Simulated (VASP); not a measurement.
# YNiI: a set of VASP runs, part 5 of 5

Several runs on YNiI, each with its own level, job or cell. The cell is invented: other elements were put on sites of a known structure type. It may not be a known or stable phase.

VASP 6.6.1, plane waves and PAW; the level of theory is named at each step.

So far, pressure (GPa): step 2 (rough relaxation of the start cell, PBE) -0.0751; step 3 (second relaxation, PBE) -0.147; step 4 (reference run, PBE) -0.0516; step 6 (relaxing cell and atoms (LDA + U, atoms displaced, through ASE)) 0.0179; step 7 (full relaxation (PBE + U, through ASE)) 0.0386.

### 8. A single point (BEEF-vdW, atoms displaced)

This step: BEEF-vdW, spin-polarised from a ferromagnetic start (one magnetic atom a cell); plane waves and PAW (Y_sv, Ni_pv, I); invented cell (VASP 6.6.1).

A single point gives energy, forces and stress at these settings. BEEF-vdW is fitted to surface and molecular data. LUSE_VDW switches on a nonlocal correlation term for dispersion.

File INCAR:

```
SYSTEM = YNiI
PREC = Accurate
ENCUT = 480
EDIFF = 1E-06
NELM = 100
ISMEAR = 0
SIGMA = 0.1
LREAL = .FALSE.
ALGO = Normal
GGA = BF
LUSE_VDW = .TRUE.
ZAB_VDW = -1.8867
LASPH = .TRUE.
NBANDS = 24
ISPIN = 2
MAGMOM = 0 1 0
LMAXMIX = 4
LORBIT = 11
LWAVE = .FALSE.
LCHARG = .FALSE.
ISIF = 2
```

File POSCAR:

```
YNiI
1.0
    4.3699115566      0.0000000000      0.0000000000
   -2.1849557783      3.7844544223      0.0000000000
    0.0000000000      0.0000000000      3.8882143410
Y Ni I
1 1 1
Direct
    0.0004360000     -0.0075410000      0.0110720000
    0.3349350000      0.6584020000      0.4887480000
    0.6801560000      0.3303180000      0.5034150000
```

File KPOINTS:

```
Automatic mesh
0
Gamma
5 5 5
0 0 0
```

Potentials, in the order of the species: Y_sv, Ni_pv and I (PBE family, release 64).

Command:

```
$ mpirun -np 1 vasp_std
```

The program printed:

```text
[banner, memory and clock lines left out]
running    1 mpi-ranks, on    1 nodes
 distrk:  each k-point on    1 cores,    1 groups
 distr:  one band on    1 cores,    1 groups

 POSCAR found type information on POSCAR Y NiI
 POSCAR found :  3 types and       3 ions

     **************************************************************************
     Initializing libbeef V0.1.3 with the BEEF-vdW functional.
     **************************************************************************

|                                                                             |
|               ----> ADVICE to this user running VASP <----                  |
|                                                                             |
|     You have switched on vdW-DFT.                                           |
|     This routine was written and supplied by Jiri Klimes. We recommend      |
|     that you carefully read and cite the following publications:            |
|       J. Klimes, D.R. Bowler, A. Michelides                                 |
|          J. Phys.: Cond Matt. 22 022201 (2010)                              |
|       J. Klimes, D.R. Bowler, A. Michelides                                 |
|          Phys. Rev. B. 83, 195131 (2011)                                    |
|     and references therein.                                                 |
|                                                                             |

 [... a notice as in an earlier step ...]

 LDA part: xc-table for (Slater+PW92), standard interpolation
 POSCAR, INCAR and KPOINTS ok, starting setup
 FFT: planning ... GRIDC
 FFT: planning ... GRID_SOFT
 FFT: planning ... GRID
 WAVECAR not read
 entering main loop
       N       E                     dE             d eps       ncg     rms          rms(c)
DAV:   1     0.242529846807E+03    0.24253E+03   -0.19142E+04  7008   0.137E+03
DAV:   2     0.454402776846E+01   -0.23799E+03   -0.22662E+03  6848   0.374E+02
DAV:   3    -0.547677997080E+01   -0.10021E+02   -0.98625E+01  7952   0.742E+01
DAV:   4    -0.594127346990E+01   -0.46449E+00   -0.46342E+00  8544   0.139E+01
DAV:   5    -0.594591872535E+01   -0.46453E-02   -0.46435E-02  8000   0.131E+00    0.251E+01
DAV:   6    -0.585958252166E+01    0.86336E-01   -0.15246E+00  8256   0.111E+01    0.172E+01
DAV:   7    -0.660202901024E+01   -0.74245E+00   -0.80334E+00  6768   0.326E+01    0.139E+01
DAV:   8    -0.560454140931E+01    0.99749E+00   -0.21504E+00  7208   0.208E+01    0.287E+00
DAV:   9    -0.561345797827E+01   -0.89166E-02   -0.25725E-01  7792   0.360E+00    0.196E+00
DAV:  10    -0.561260426065E+01    0.85372E-03   -0.78184E-03  7240   0.617E-01    0.118E+00
DAV:  11    -0.561161897551E+01    0.98529E-03   -0.99631E-03  8136   0.885E-01    0.466E-01
DAV:  12    -0.561138621099E+01    0.23276E-03   -0.11366E-03  8064   0.343E-01    0.167E-01
DAV:  13    -0.561132986186E+01    0.56349E-04   -0.13941E-04  8264   0.807E-02    0.582E-02
DAV:  14    -0.561133537533E+01   -0.55135E-05   -0.21911E-05  7056   0.487E-02    0.328E-02
DAV:  15    -0.561133218625E+01    0.31891E-05   -0.10534E-05  7288   0.346E-02    0.139E-02
DAV:  16    -0.561133211226E+01    0.73989E-07   -0.91741E-07  3512   0.661E-03
   1 F= -.56113321E+01 E0= -.56099063E+01  d E =-.285154E-02  mag=    -0.0000
```

Wall time 98 s (1 MPI rank of Intel Xeon 6975P-C (Granite Rapids), shared host); peak memory 0.5 GiB.

OUTCAR, selected parts (step 8):

```text
   k-points           NKPTS =     63   k-points in BZ     NKDIM =     63   number of bands    NBANDS=     24

   ENCUT  =  480.0 eV  35.28 Ry    5.94 a.u.   7.81  7.81  6.95*2*pi/ulx,y,z

   NELECT =      34.0000    total number of electrons

 E-fermi :   7.7535

 spin component 1
 k-point     1 :       0.0000    0.0000    0.0000
  band No.  band energies     occupation
    ...
     13       5.7290      1.00000
     14       5.7544      1.00000
     15       5.7807      1.00000
     16       6.2469      1.00000
     17       6.2903      1.00000
     18       7.7769      0.37005
     19       9.4224      0.00000
     20       9.6069      0.00000
     21       9.7144      0.00000
     22       9.7274      0.00000
    ...

 k-point     2 :       0.2000    0.0000    0.0000
  band No.  band energies     occupation
    ...
     13       5.6796      1.00000
     14       5.7213      1.00000
     15       5.8496      1.00000
     16       6.0526      1.00000
     17       6.7033      1.00000
     18       8.1394      0.00000
     19       9.0079      0.00000
     20       9.3429      0.00000
     21       9.6255      0.00000
     22      10.0493      0.00000
    ...

Total vdW correction in eV:      5.3312488

  Total        0.6131822      0.4882413     -0.1476777      0.1187696     -0.0113029     -0.0330446
  in kB       15.2782640     12.1651918     -3.6795887      2.9593055     -0.2816262     -0.8233505
  external PRESSURE =       7.9212890 kB  Pullay stress =       0.0000000 kB

 POSITION                                       TOTAL-FORCE (eV/Angst)
 -----------------------------------------------------------------------------------
     -2.16657      3.75592      0.04305         0.139935      0.043945     -0.129788
      0.02506      2.49169      1.90036         0.209011      0.109880     -0.001747
      2.25049      1.25007      1.95739        -0.348946     -0.153825      0.131535
 -----------------------------------------------------------------------------------
    total drift:                               -0.002474     -0.000638      0.002623

  FREE ENERGIE OF THE ION-ELECTRON SYSTEM (eV)
  ---------------------------------------------------
  free  energy   TOTEN  =        -5.6113321123 eV

  energy  without entropy=       -5.6084805731  energy(sigma->0) =       -5.60990634

Total vdW correction in eV:      5.3312636

 magnetization (x)
# of ion       s       p       d       f       tot
--------------------------------------------------
    1        0.000   0.000  -0.000   0.000  -0.000
    2        0.000   0.000  -0.000   0.000  -0.000
    3        0.000   0.000   0.000   0.000   0.000
--------------------------------------------------
tot          0.000   0.000  -0.000   0.000   0.000

[... 2 parts as in an earlier step ...]

[... 18 further parts left out ...]
```

The gap is under twice the smearing width, so the edge states are partly filled and the run can't tell a small gap from a semimetal. The PAW data sets were made with PBE, which is usual practice but a small mismatch for other functionals.

Numbers from this step:

```yaml
scf_cycles: 16
electrons: 34
bands: 24
irreducible_k_points: 63
symmetry_operations: 1
free_energy_toten: -5.611 eV
energy_at_zero_smearing: -5.610 eV
fermi_energy: 7.753 eV
pressure: 0.7921 GPa
metallic: no
valence_top_at_k: 0.2, 0.2, 0.2
conduction_bottom_at_k: 0, 0, 0
least_direct_gap_at_k: 0, 0, 0.4
gap_on_the_k_mesh: 0.1272 eV
least_direct_gap_on_the_k_mesh: 0.2135 eV
```

Force by atom:

| atom | x (eV/Å) | y (eV/Å) | z (eV/Å) | size |
| --- | --- | --- | --- | --- |
| Y1 | 0.140 | 0.044 | -0.130 | 0.196 |
| Ni2 | 0.209 | 0.110 | -0.002 | 0.236 |
| I3 | -0.349 | -0.154 | 0.132 | 0.403 |

At these settings, which differ from those of the relaxation, the cell is under a pressure of 0.8 GPa.

### 9. Relaxation driven by ASE (revPBE + D2, atoms displaced)

This step: revPBE with D2, spin-polarised from a ferromagnetic start (one magnetic atom a cell); plane waves and PAW (Y_sv, Ni, I); invented cell (VASP 6.6.1).

Here ASE drives the relaxation and calls VASP for forces and stress at each step. revPBE by itself binds more weakly than PBE and expands cells; dispersion terms fitted to it are the larger for that. D2 adds a pairwise C6 term with fixed coefficients.

File run.py:

```python
import numpy as np
from ase.calculators.vasp import Vasp
from ase import Atoms
from ase.optimize import BFGS
from ase.filters import FrechetCellFilter

atoms = Atoms(['Y', 'Ni', 'I'],
              cell=[[4.36991156, 0.0, 0.0], [-2.18495578, 3.78445442, 0.0], [0.0, 0.0, 3.88821434]],
              scaled_positions=[[0.000412, -0.003539, -0.001718], [0.333395, 0.664121, 0.500271], [0.670137, 0.332428, 0.50161]],
              pbc=True)

calc = Vasp(
    xc='revpbe',
    pp='PBE',
    prec='Accurate',
    encut=400,
    ediff=1e-06,
    nelm=100,
    ismear=-1,
    sigma=0.02,
    lreal=False,
    algo='Normal',
    ivdw=10,
    nbands=21,
    ispin=2,
    lmaxmix=4,
    lorbit=11,
    lwave=False,
    lcharg=False,
    isif=2,
    pp_version='64',
    setups={'Y': '_sv', 'Ni': '', 'I': ''},
    kpts=(5, 5, 5),
    gamma=True,
    txt='vasp.out',
    magmom=[0.0, 1.0, 0.0],
)
atoms.calc = calc

BFGS(FrechetCellFilter(atoms)).run(fmax=0.02, steps=30)
print("cell (A, degrees):", np.round(atoms.cell.cellpar(), 4))
print("volume (A^3):", round(atoms.get_volume(), 4))
print("energy (eV):", round(atoms.get_potential_energy(), 6))
print("Fermi level (eV):", round(calc.get_fermi_level(), 4))
print("forces (eV/A):")
print(np.round(atoms.get_forces(), 4))
print("stress (GPa, Voigt, tension positive):", np.round(atoms.get_stress() * 160.21766, 3))
print("magnetic moment (muB):", round(atoms.get_magnetic_moment(), 3))
```

PAW data sets: Y_sv, Ni and I (PBE family, release 64).

Command:

```
$ export ASE_VASP_COMMAND="mpirun -np 1 vasp_std"
$ python run.py
```

The program printed:

```text
Step     Time          Energy          fmax
BFGS:    0 --:--:--      -15.348938        0.102909
BFGS:    1 --:--:--      -15.349223        0.086520
BFGS:    2 --:--:--      -15.349965        0.015221
cell (A, degrees): [  4.3663   4.3632   3.8852  89.9994  89.999  119.9897]
volume (A^3): 64.107
energy (eV): -15.349802
Fermi level (eV): 8.3078
forces (eV/A):
[[ 0.0005  0.009   0.0117]
 [-0.01   -0.0114 -0.0015]
 [ 0.0096  0.0024 -0.0102]]
stress (GPa, Voigt, tension positive): [ 0.059  0.058 -0.028  0.001  0.001  0.012]
magnetic moment (muB): 0.0
```

Run time: 2.7 min. Hardware: 1 MPI rank; peak memory 0.25 GiB.

ASE turned this into the INCAR:

```
ENCUT = 400.000000
SIGMA = 0.020000
EDIFF = 1.00e-06
ALGO = Normal
GGA = RE
PREC = Accurate
ISIF = 2
ISMEAR = -1
ISPIN = 2
LMAXMIX = 4
LORBIT = 11
NBANDS = 21
NELM = 100
IVDW = 10
MAGMOM = 1*0.0000 1*1.0000 1*0.0000
LCHARG = .FALSE.
LWAVE = .FALSE.
LREAL = .FALSE.
```

ASE turned this into the KPOINTS:

```
KPOINTS created by Atomic Simulation Environment
0
Gamma
5 5 5
0 0 0
```

vasp.out (the last of its runs):

```text
[banner, memory and clock lines left out]
running    1 mpi-ranks, on    1 nodes
 distrk:  each k-point on    1 cores,    1 groups
 distr:  one band on    1 cores,    1 groups

 POSCAR found type information on POSCAR Y NiI
 POSCAR found :  3 types and       3 ions
 [... a notice as in an earlier step ...]

|                                                                             |
|           W    W    AA    RRRRR   N    N  II  N    N   GGGG   !!!           |
|           W    W   A  A   R    R  NN   N  II  NN   N  G    G  !!!           |
|           W    W  A    A  R    R  N N  N  II  N N  N  G       !!!           |
|           W WW W  AAAAAA  RRRRR   N  N N  II  N  N N  G  GGG   !            |
|           WW  WW  A    A  R   R   N   NN  II  N   NN  G    G                |
|           W    W  A    A  R    R  N    N  II  N    N   GGGG   !!!           |
|                                                                             |
|     Inconsistent Bravais lattice types found for crystalline and            |
|     reciprocal lattice:                                                     |
|                                                                             |
|        Crystalline: simple monoclinic                                       |
|        Reciprocal : triclinic                                               |
|                    (instead of simple monoclinic)                           |
|                                                                             |
|     In most cases this is due to inaccuracies in the specification of       |
|     the crytalline lattice vectors.                                         |
|                                                                             |
|     Suggested SOLUTIONS:                                                    |
|      ) Refine the lattice parameters of your structure,                     |
|      ) and/or try changing SYMPREC.                                         |
|                                                                             |

 LDA part: xc-table for (Slater+PW92), standard interpolation
 POSCAR, INCAR and KPOINTS ok, starting setup
 FFT: planning ... GRIDC
 FFT: planning ... GRID_SOFT
 FFT: planning ... GRID
 WAVECAR not read
 WARNING: random wavefunctions but no delay for mixing, default for NELMDL
 entering main loop
       N       E                     dE             d eps       ncg     rms          rms(c)
DAV:   1     0.145994289979E+03    0.14599E+03   -0.10981E+04  5292   0.111E+03
DAV:   2    -0.413864847832E+01   -0.15013E+03   -0.14428E+03  5642   0.274E+02
DAV:   3    -0.132202908394E+02   -0.90816E+01   -0.89019E+01  6736   0.668E+01
DAV:   4    -0.136146379353E+02   -0.39435E+00   -0.39229E+00  7758   0.120E+01
DAV:   5    -0.136221140425E+02   -0.74761E-02   -0.74736E-02  6785   0.164E+00    0.258E+01
DAV:   6    -0.136787792686E+02   -0.56665E-01   -0.62153E+00  6805   0.258E+01    0.150E+01
DAV:   7    -0.145147908597E+02   -0.83601E+00   -0.17615E+01  7539   0.417E+01    0.196E+01
DAV:   8    -0.131678233488E+02    0.13470E+01   -0.13784E+01  7016   0.322E+01    0.362E+00
DAV:   9    -0.131244886497E+02    0.43335E-01   -0.38064E-01  7441   0.626E+00    0.137E+00
DAV:  10    -0.131222556201E+02    0.22330E-02   -0.29165E-02  8035   0.118E+00    0.836E-01
DAV:  11    -0.131219325677E+02    0.32305E-03   -0.27600E-03  6728   0.318E-01    0.191E-01
DAV:  12    -0.131220029093E+02   -0.70342E-04   -0.31331E-04  6872   0.144E-01    0.737E-02
DAV:  13    -0.131219910991E+02    0.11810E-04   -0.31680E-05  7531   0.393E-02    0.318E-02
DAV:  14    -0.131219860637E+02    0.50355E-05   -0.10261E-05  7536   0.167E-02    0.107E-02
DAV:  15    -0.131219859336E+02    0.13007E-06   -0.12004E-06  4584   0.880E-03
   1 F= -.15349965E+02 E0= -.15349802E+02  d E =-.326294E-03  mag=    -0.0001
```

Parts of OUTCAR (step 9):

```text
   ENCUT  =  400.0 eV  29.40 Ry    5.42 a.u.   7.12  7.12  6.34*2*pi/ulx,y,z

   NELECT =      28.0000    total number of electrons

 E-fermi :   8.3078

 spin component 1
 k-point     1 :       0.0000    0.0000    0.0000
  band No.  band energies     occupation
    ...
     10       6.3062      1.00000
     11       6.3202      1.00000
     12       6.3220      1.00000
     13       6.8187      1.00000
     14       6.8191      1.00000
     15       8.3615      0.06408
     16      10.1233      0.00000
     17      10.1319      0.00000
     18      10.2570      0.00000
     19      10.2649      0.00000
    ...

 k-point     2 :       0.2000   -0.0000    0.0000
  band No.  band energies     occupation
    ...
     10       6.2522      1.00000
     11       6.2603      1.00000
     12       6.4274      1.00000
     13       6.6043      1.00000
     14       7.2916      1.00000
     15       8.7025      0.00000
     16       9.4391      0.00000
     17       9.9897      0.00000
     18      10.2699      0.00000
     19      10.6470      0.00000
    ...

  Number of pair interactions contributing to vdW energy:   49135

  Edisp (eV):   -2.22798

  Total      -0.02346    -0.02340     0.01132    -0.00495    -0.00031    -0.00030
  in kB      -0.58641    -0.58477     0.28295    -0.12382    -0.00766    -0.00741
  external pressure =       -0.30 kB  Pullay stress =        0.00 kB

 POSITION                                       TOTAL-FORCE (eV/Angst)
 -----------------------------------------------------------------------------------
     -2.17156      3.76785      3.88409         0.000476      0.008989      0.011669
      0.01251      2.51202      1.94275        -0.010045     -0.011354     -0.001506
      2.19379      1.25194      1.94426         0.009569      0.002366     -0.010163
 -----------------------------------------------------------------------------------
    total drift:                                0.000402     -0.000225      0.000010

  FREE ENERGIE OF THE ION-ELECTRON SYSTEM (eV)
  ---------------------------------------------------
  free  energy   TOTEN  =       -15.3499650660 eV

  energy  without entropy=      -15.3496387723  energy(sigma->0) =      -15.34980192

 magnetization (x)
# of ion       s       p       d       f       tot
--------------------------------------------------
    1        0.000   0.000   0.000   0.000   0.000
    2       -0.000  -0.000  -0.000   0.000  -0.000
    3       -0.000  -0.000  -0.000   0.000  -0.000
--------------------------------------------------
tot         -0.000  -0.000   0.000   0.000  -0.000

[... 2 parts as in an earlier step ...]

[... 19 further parts left out ...]
```

The cell holds one magnetic atom, so no antiferromagnetic order fits into it.

This step gave:

* optimizer steps: 2
* volume after bfgs: 21.37 Å³/atom

### 10. Outcome

```
pressure (PBE, 5×5×5 mesh, ferromagnetic start)                                                        : -0.0516 GPa
gap on the k-mesh (PBE, 5×5×5 mesh, ferromagnetic start)                                               : 0.141 eV
moment of the cell (PBE, 5×5×5 mesh, ferromagnetic start)                                              : 0 μB
relaxed volume (LDA + U, 5×5×5 mesh, atoms displaced, ferromagnetic start)                             : 23.09 Å³/atom
relaxed conventional cell a, b, c (LDA + U, 5×5×5 mesh, atoms displaced, ferromagnetic start)          : 3.959, 3.959, 5.105 Å; angles 90.0, 90.0, 120.0°
space group after relaxing, within 0.02 Å (lengths above averaged to it)                               : P3m1 (No. 156)
relaxed volume (PBE + U, 5×5×5 mesh, ferromagnetic start)                                              : 22.38 Å³/atom
relaxed conventional cell a, b, c (PBE + U, 5×5×5 mesh, ferromagnetic start)                           : 4.238, 4.238, 4.316 Å; angles 90.0, 90.0, 120.0°
space group after relaxing, within 0.02 Å (held by the run) (PBE + U, 5×5×5 mesh, ferromagnetic start) : P-6m2 (No. 187)
pressure (BEEF-vdW, 5×5×5 mesh, atoms displaced, ferromagnetic start)                                  : 0.792 GPa (xx, yy, zz: 1.53, 1.22, -0.37)
gap on the k-mesh (BEEF-vdW, 5×5×5 mesh, atoms displaced, ferromagnetic start)                         : 0.127 eV
moment of the cell (BEEF-vdW, 5×5×5 mesh, atoms displaced, ferromagnetic start)                        : 0 μB
volume after BFGS (revPBE + D2, 5×5×5 mesh, atoms displaced, ferromagnetic start)                      : 21.4 Å³/atom
```

**Reading.** Total energies from different functionals or data sets have different zeros and can't be compared. Rough relaxation of the start cell: The cell shrank by 23.9 % in volume. Relaxing cell and atoms (LDA + U, atoms displaced, through ASE): The cell grew by 7.7 % in volume. From the first step to the last the energy fell by 0.451 eV, and the largest move was 0.63 Å (Ni2). Full relaxation (PBE + U, through ASE): The cell grew by 4.4 % in volume. Spin-orbit coupling is left out, and with elements this heavy it would split and shift bands near the edges, and it can change the kind of a small gap. The k-sampling is coarse for a metal, so the Fermi level, moments, pressures and the shape of the cell carry errors. Only the typed magnetic starts were tried, so the magnetic ground state may differ and with it the other results. No search among competing phases was made. All values are for a static lattice at zero temperature.

[Lines on the potential files, build, host, timing and source positions are cut from VASP's logs without a mark.]

[Logs are printed without paths, hosts, clocks, repeated set-up lines and the standing remarks that a program may print on its own settings, such as how far it seeks lower states.]

[Hosts, paths, dates, database ids (printed as entryN), source tags and the programs' standing remarks are cut or masked in the printed files.]

[A measured line is paired with the nearest computed mode of its activity, which favours agreement.]

[In band tables of VASP the shares of atoms and orbitals are scaled to a sum of 1 inside the atoms' spheres.]
